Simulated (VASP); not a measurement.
# Ga4As4H3Cl in VASP: single point with PBE+D3(BJ)

Aim: the single point of Ga4As4H3Cl with PBE+D3(BJ).

All numbers are computed with VASP 6.6.1; they aren't measurements. Logs are shortened: lines on timing, memory, paths and dates and some standing lists are left out, and cuts for length are marked.

**1. The cell of the first run**

The cell holds a slab with vacuum, 24 atoms: a = 8.027 Å, b = 5.676 Å, c = 25.065 Å, α = 90.00°, β = 90.00°, γ = 90.00°.

**2. Single point, PBE+D3(BJ)**

INCAR reads:

```
SYSTEM = Ga4As4H3Cl
PREC = Accurate
ENCUT = 520
EDIFF = 1E-7
ISMEAR = 0
SIGMA = 0.05
LREAL = Auto
LASPH = .TRUE.
NELM = 60
ALGO = Normal
ISIF = 2
LWAVE = .FALSE.
LCHARG = .TRUE.
LDIPOL = .TRUE.
IDIPOL = 3
DIPOL = 0.5 0.5 0.491
GGA = PE
IVDW = 12
LELF = .TRUE.
LVHAR = .TRUE.
LVACPOTAV = .TRUE.
NBANDS = 100
```

KPOINTS reads:

```
regular mesh
0
G
  2 3 1
  0 0 0
```

POSCAR reads:

```
Ga4As4H3Cl
1.0
    8.0267120225      0.0000000000      0.0000000000
    0.0000000000      5.6757425017      0.0000000000
    0.0000000000      0.0000000000     25.0647497671
Ga As H Cl
8 8 6 2
Direct
    0.2500000000      0.5000000000      0.3696653582
    0.7500000000      0.5000000000      0.3696653582
    0.5000000000      0.0000000000      0.4497251244
    0.0000000000      0.0000000000      0.4497251244
    0.7500000000      0.5010410490      0.5293565450
    0.2500000000      0.5010410490      0.5293565450
    0.0000000000      0.0093182821      0.6107342938
    0.5000000000      0.0093182821      0.6107342938
    0.5000000000      0.2500000000      0.3696653582
    0.0000000000      0.2500000000      0.3696653582
    0.7500000000      0.7500000000      0.4497251244
    0.2500000000      0.7500000000      0.4497251244
    0.0000000000      0.2514423844      0.5291917061
    0.5000000000      0.2514423844      0.5291917061
    0.2500000000      0.7619724886      0.6075970718
    0.7500000000      0.7619724886      0.6075970718
    0.2500000000      0.6622564343      0.3187889840
    0.7500000000      0.6622564343      0.3187889840
    0.5000000000      0.0913230084      0.3209715422
    0.0000000000      0.0913230084      0.3209715422
    0.2500000000      0.6051673740      0.6564991231
    0.7500000000      0.6051673740      0.6564991231
    0.0000000000      0.2431158377      0.6802448483
    0.5000000000      0.2431158377      0.6802448483
```

Potentials or basis: VASP PAW PBE potentials, release 64 (Ga_d, As, H, Cl).

Started as:

```
cat potpaw_PBE.64/Ga_d/POTCAR potpaw_PBE.64/As/POTCAR potpaw_PBE.64/H/POTCAR potpaw_PBE.64/Cl/POTCAR > POTCAR
mpirun -np 1 vasp_std > vasp.out
```

OUTCAR:

```text
SYSTEM = Ga4As4H3Cl
   PREC = Accurate
   ENCUT = 520
   EDIFF = 1E-7
   ISMEAR = 0
   LREAL = Auto
   LASPH = .TRUE.
   NELM = 60
   ISIF = 2
   GGA = PE
   IVDW = 12
 IVDW          = 12

 ion  position               nearest neighbor table
   1  0.250  0.500  0.370-  17 1.57  10 2.46   9 2.46  12 2.46
   2  0.750  0.500  0.370-  18 1.57  10 2.46   9 2.46  11 2.46
   3  0.500  0.000  0.450-  14 2.45  12 2.46  11 2.46   9 2.46
   4  0.000  0.000  0.450-  13 2.45  12 2.46  11 2.46  10 2.46
   5  0.750  0.501  0.529-  11 2.45  13 2.46  14 2.46  16 2.46
   6  0.250  0.501  0.529-  12 2.45  13 2.46  14 2.46  15 2.46
[... 8 lines left out ...]
  15  0.250  0.762  0.608-  21 1.51   8 2.45   7 2.45   6 2.46
  16  0.750  0.762  0.608-  22 1.51   8 2.45   7 2.45   5 2.46
  17  0.250  0.662  0.319-   1 1.57
  18  0.750  0.662  0.319-   2 1.57
  19  0.500  0.091  0.321-   9 1.52
  20  0.000  0.091  0.321-  10 1.52
  21  0.250  0.605  0.656-  15 1.51
  22  0.750  0.605  0.656-  16 1.51
  23  0.000  0.243  0.680-   7 2.19
  24  0.500  0.243  0.680-   8 2.19

  LATTYP: Found a simple orthorhombic cell.
 ALAT       =     5.6757425017
 B/A-ratio  =     1.4142135624
 C/A-ratio  =     4.4161182012

  Lattice vectors:

 A1 = (   0.0000000000,  -5.6757425017,   0.0000000000)
 A2 = (   8.0267120225,   0.0000000000,   0.0000000000)
 A3 = (   0.0000000000,   0.0000000000,  25.0647497671)

Analysis of symmetry for initial positions (statically):
=====================================================================
 Subroutine PRICEL returns following result:

  LATTYP: Found a simple orthorhombic cell.
 ALAT       =     4.0133560112
 B/A-ratio  =     1.4142135624
 C/A-ratio  =     6.2453342531

  Lattice vectors:

 A1 = (   4.0133560112,   0.0000000000,   0.0000000000)
 A2 = (   0.0000000000,   5.6757425017,   0.0000000000)
 A3 = (   0.0000000000,   0.0000000000,  25.0647497671)

   2 primitive cells build up your supercell.

 Routine SETGRP: Setting up the symmetry group for a
 simple orthorhombic supercell.

 Subroutine GETGRP returns: Found  2 space group operations
 (whereof  2 operations were pure point group operations)
 out of a pool of  8 trial point group operations.

The static configuration has the point symmetry C_1h.

Analysis of symmetry for dynamics (positions and initial velocities):
=====================================================================
 Subroutine PRICEL returns following result:

  LATTYP: Found a simple orthorhombic cell.
 ALAT       =     4.0133560112
 B/A-ratio  =     1.4142135624
 C/A-ratio  =     6.2453342531

  Lattice vectors:

 A1 = (   4.0133560112,   0.0000000000,   0.0000000000)
 A2 = (   0.0000000000,   5.6757425017,   0.0000000000)
 A3 = (   0.0000000000,   0.0000000000,  25.0647497671)

   2 primitive cells build up your supercell.

 Routine SETGRP: Setting up the symmetry group for a
 simple orthorhombic supercell.

 Subroutine GETGRP returns: Found  2 space group operations
 (whereof  2 operations were pure point group operations)
 out of a pool of  8 trial point group operations.

The dynamic configuration has the point symmetry C_1h.

 Subroutine INISYM returns: Found  2 space group operations
 (whereof  2 operations are pure point group operations),
 and found     2 'primitive' translations

----------------------------------------------------------------------------------------

                                     Primitive cell

  volume of cell :     570.9443

  direct lattice vectors                    reciprocal lattice vectors
     4.013356011  0.000000000  0.000000000     0.249168027  0.000000000  0.000000000
     0.000000000  5.675742502  0.000000000     0.000000000  0.176188402  0.000000000
     0.000000000  0.000000000 25.064749767     0.000000000  0.000000000  0.039896668

  length of vectors
     4.013356011  5.675742502 25.064749767     0.249168027  0.176188402  0.039896668

  position of ions in fractional coordinates (direct lattice)
     0.500000000  0.500000000  0.369665358
     0.000000000  0.000000000  0.449725124
     0.500000000  0.501041049  0.529356545
     0.000000000  0.009318282  0.610734294
     0.000000000  0.250000000  0.369665358
     0.500000000  0.750000000  0.449725124
     0.000000000  0.251442384  0.529191706
     0.500000000  0.761972489  0.607597072
     0.500000000  0.662256434  0.318788984
     0.000000000  0.091323008  0.320971542
     0.500000000  0.605167374  0.656499123
     0.000000000  0.243115838  0.680244848

  ion indices of the primitive-cell ions
   primitive index   ion index
                 1           1
                 2           3
                 3           6
                 4           7
                 5           9
                 6          12
                 7          13
                 8          15
                 9          17
                10          19
                11          21
                12          23

----------------------------------------------------------------------------------------

 KPOINTS: regular mesh

Automatic generation of k-mesh.
 Grid dimensions read from file:
 generate k-points for:    2    3    1

 Generating k-lattice:

  Cartesian coordinates                     Fractional coordinates (reciprocal lattice)
     0.062292007  0.000000000  0.000000000     0.500000000  0.000000000  0.000000000
     0.000000000  0.058729467  0.000000000     0.000000000  0.333333333  0.000000000
     0.000000000  0.000000000  0.039896668     0.000000000  0.000000000  1.000000000

  Length of vectors
     0.062292007  0.058729467  0.039896668

  Shift w.r.t. Gamma in fractional coordinates (k-lattice)
     0.000000000  0.000000000  0.000000000

 Subroutine IBZKPT returns following result:
 ===========================================

 Found      4 irreducible k-points:

 Following reciprocal coordinates:
            Coordinates               Weight
  0.000000  0.000000  0.000000      1.000000
  0.500000  0.000000  0.000000      1.000000
  0.000000  0.333333  0.000000      2.000000
  0.500000  0.333333  0.000000      2.000000
   k-points           NKPTS =      4   k-points in BZ     NKDIM =      4   number of bands    NBANDS=    100
   number of dos      NEDOS =    301   number of ions     NIONS =     24
   total plane-waves  NPLWV = 483840
   dimension x,y,z NGX =    60 NGY =   42 NGZ =  192
   dimension x,y,z NGXF=   120 NGYF=   84 NGZF=  384
   ions per type =               8   8   6   2
   NGX,Y,Z   is equivalent  to a cutoff of  12.43, 12.30, 12.73 a.u.
   NGXF,Y,Z  is equivalent  to a cutoff of  24.85, 24.60, 25.47 a.u.
 SYSTEM =  Ga4As4H3Cl
   PREC   = accura    normal or accurate (medium, high low for compatibility)
   ISTART =      0    job   : 0-new  1-cont  2-samecut
   ICHARG =      2    charge: 1-file 2-atom 10-const
   ISPIN  =      1    spin polarized calculation?
   LNONCOLLINEAR =      F non collinear calculations
   LSORBIT =      F    spin-orbit coupling
   LASPH  =      T    aspherical Exc in radial PAW
   ENCUT  =  520.0 eV  38.22 Ry    6.18 a.u.  14.92 10.55 46.60*2*pi/ulx,y,z
   NELM   =     60;   NELMIN=  2; NELMDL= -5     # of ELM steps
   EDIFF  = 0.1E-06   stopping-criterion for ELM
   LREAL  =      T    real-space projection
   EDIFFG = 0.1E-05   stopping-criterion for IOM
   NSW    =      0    number of steps for IOM
   IBRION =     -1    ionic relax: 0-MD 1-quasi-New 2-CG
   NFREE  =      0    steps in history (QN), initial steepest desc. (CG)
   ISIF   =      2    stress and relaxation
   ISYM   =      2    0-nonsym 1-usesym 2-fastsym
   POTIM  = 0.5000    time-step for ionic-motion
   TEBEG  =    0.0;   TEEND  =   0.0 temperature during run
   PSTRESS=    0.0 pullay stress
   NELECT =     164.0000    total number of electrons
   NUPDOWN=      -1.0000    fix difference up-down
   EMIN   =  10.00;   EMAX   =-10.00  energy-range for DOS
   EFERMI =   0.00;   METHOD = LEGACY
   ISMEAR =     0;   SIGMA  =   0.05  broadening in eV -4-tet -1-fermi 0-gaus
   EFERMI_NEDOS =   21; number of points for ismear=-14 and -15
   IALGO  =     38    algorithm
   IMIX   =      4    mixing-type and parameters
     AMIX     =   0.40;   BMIX     =  1.00
     AMIX_MAG =   1.60;   BMIX_MAG =  1.00
  volume/ion in A,a.u.               =      47.58       321.08
  Fermi-wavevector in a.u.,A,eV,Ry     =   0.857330  1.620119 10.000491  0.735015
  Thomas-Fermi vector in A             =   1.974368
   LORBIT       =      0    0 simple, 1 ext, 2 COOP (PROOUT), +10 PAW based schemes
   GGA     = PE    functional components
   LHFCALC =     F    Hartree Fock is set to
   AEXX    =    0.0000 exact exchange contribution
   IVDW    =    12    specifies the selected vdW correction
   LEPSILON=     F    determine dielectric tensor
   LRPA    =     F    only Hartree local field effects (RPA)
 non-spin polarized calculation
 Gauss-broadening in eV      SIGMA  =   0.05
  energy-cutoff  :      520.00
  volume of cell :     1141.89
 maximum number of plane-waves:     30834
 NGX is ok and might be reduce to    60
   NGX = 29   NGY = 21   NGZ = 93

 number of electron     164.0000072 magnetization

 dipolmoment           0.000000      0.000000      0.296943 electrons x Angstroem

 Free energy of the ion-electron system (eV)
  ---------------------------------------------------
  ext. energy  EPLUGINS =         0.00000000
  ---------------------------------------------------
  free energy    TOTEN  =       -90.60344783 eV

  energy without entropy =      -90.60344783  energy(sigma->0) =      -90.60344783

 E-fermi :  -1.8932     XC(G=0):  -4.1401

 val. band max:       -2.1191023992   @ k =   0.0000   0.0000   0.0000
 cond. band min:      -0.5518890180   @ k =   0.0000   0.0000   0.0000
 fundamental gap:      1.5672133812
 Fermi energy:        -1.8932158586

 k-point     1 :       0.0000    0.0000    0.0000
  band No.  band energies     occupation
      1     -17.3380      2.00000
      2     -17.3073      2.00000
      3     -16.8509      2.00000
      4     -16.8504      2.00000
      5     -16.8491      2.00000
      6     -16.8160      2.00000
[... 86 lines left out ...]
     93       1.4109      0.00000
     94       1.5526      0.00000

 k-point     2 :       0.5000    0.0000    0.0000
  band No.  band energies     occupation
      1     -17.3225      2.00000
      2     -17.3225      2.00000
      3     -16.8493      2.00000
      4     -16.8493      2.00000
      5     -16.8308      2.00000
      6     -16.8308      2.00000
[... 86 lines left out ...]
     93       1.7956      0.00000
     94       1.7956      0.00000

 k-point     3 :       0.0000    0.3333    0.0000
  band No.  band energies     occupation
      1     -17.3381      2.00000
      2     -17.3072      2.00000
      3     -16.8460      2.00000
      4     -16.8447      2.00000
      5     -16.8372      2.00000
      6     -16.8179      2.00000
[... 86 lines left out ...]
     93       1.6504      0.00000
     94       1.9203      0.00000

 k-point     4 :       0.5000    0.3333    0.0000
  band No.  band energies     occupation
      1     -17.3226      2.00000
      2     -17.3226      2.00000
      3     -16.8401      2.00000
      4     -16.8401      2.00000
      5     -16.8289      2.00000
      6     -16.8289      2.00000
[... 86 lines left out ...]
     93       2.1104      0.00000
     94       2.1104      0.00000
 [bands above 94 left out]

------------------------ aborting loop because EDIFF is reached ----------------------------------------

 vacuum level on the upper side and lower side of the slab       (xc-potential included)         0.419        -0.557

 Edisp (eV)   -4.46960

 E8    (eV) :    -1.9765

  FORCE on cell =-STRESS in cart. coord.  units (eV):
  Direction    XX          YY          ZZ          XY          YZ          ZX
  --------------------------------------------------------------------------------------
  -------------------------------------------------------------------------------------
  Total       3.39004    -0.64806     0.36680     0.00000    -1.26765     0.00000
  in kB       4.75655    -0.90929     0.51466     0.00000    -1.77863     0.00000
  external pressure =        1.45 kB  Pullay stress =        0.00 kB

 VOLUME and BASIS-vectors are now :
 -----------------------------------------------------------------------------
  energy-cutoff  :      520.00
  volume of cell :     1141.89
      direct lattice vectors                 reciprocal lattice vectors
     8.026712022  0.000000000  0.000000000     0.124584014  0.000000000  0.000000000
     0.000000000  5.675742502  0.000000000     0.000000000  0.176188402  0.000000000
     0.000000000  0.000000000 25.064749767     0.000000000  0.000000000  0.039896668

 POSITION                                       TOTAL-FORCE (eV/Angst)
 -----------------------------------------------------------------------------------
      2.00668      2.83787      9.26557        -0.000000      0.267914     -0.519995
      6.02003      2.83787      9.26557        -0.000000      0.267914     -0.519995
      4.01336      0.00000     11.27225         0.000000     -0.130601     -0.128386
      0.00000      0.00000     11.27225         0.000000     -0.130601     -0.128386
      6.02003      2.84378     13.26819         0.000000      0.003896     -0.007894
      2.00668      2.84378     13.26819        -0.000000      0.003896     -0.007894
[... 16 lines left out ...]
      0.00000      1.37986     17.05017         0.000000      0.000646     -0.012423
      4.01336      1.37986     17.05017         0.000000      0.000646     -0.012423
 -----------------------------------------------------------------------------------
    total drift:                                0.000000      0.019951     -0.013680

  FREE ENERGIE OF THE ION-ELECTRON SYSTEM (eV)
  ---------------------------------------------------
  free  energy   TOTEN  =       -95.0730479355 eV

  energy  without entropy=      -95.0730479355  energy(sigma->0) =      -95.07304794

 vacuum level on the upper side and lower side of the slab         3.944         2.764
```

Run time: 19 min. Hardware: 1 thread of AMD EPYC 7R43 (Zen 3), shared host; peak memory 1 GiB.

Results:

- Free energy: -95.0730 eV
- Largest force: 0.601 eV/Å
- Band gap on the k mesh: 1.57 eV
- Dispersion energy per atom: -0.186 eV
- Ionisation potential of the upper face: 6.06 eV

Forces on the atoms (eV/Å):
```
Ga   0.000  0.268 -0.520
Ga   0.000  0.268 -0.520
Ga   0.000 -0.131 -0.128
Ga   0.000 -0.131 -0.128
Ga   0.000  0.004 -0.008
Ga   0.000  0.004 -0.008
Ga   0.000 -0.006  0.022
Ga   0.000 -0.006  0.022
As   0.000  0.112  0.590
As   0.000  0.112  0.590
As   0.000 -0.195  0.086
As   0.000 -0.195  0.086
As   0.000  0.007  0.014
As   0.000  0.007  0.014
As   0.000  0.042 -0.054
As   0.000  0.042 -0.054
H    0.000 -0.005  0.008
H    0.000 -0.005  0.008
H    0.000 -0.053 -0.067
H    0.000 -0.053 -0.067
H    0.000 -0.043  0.071
H    0.000 -0.043  0.071
Cl   0.000  0.001 -0.012
Cl   0.000  0.001 -0.012
```
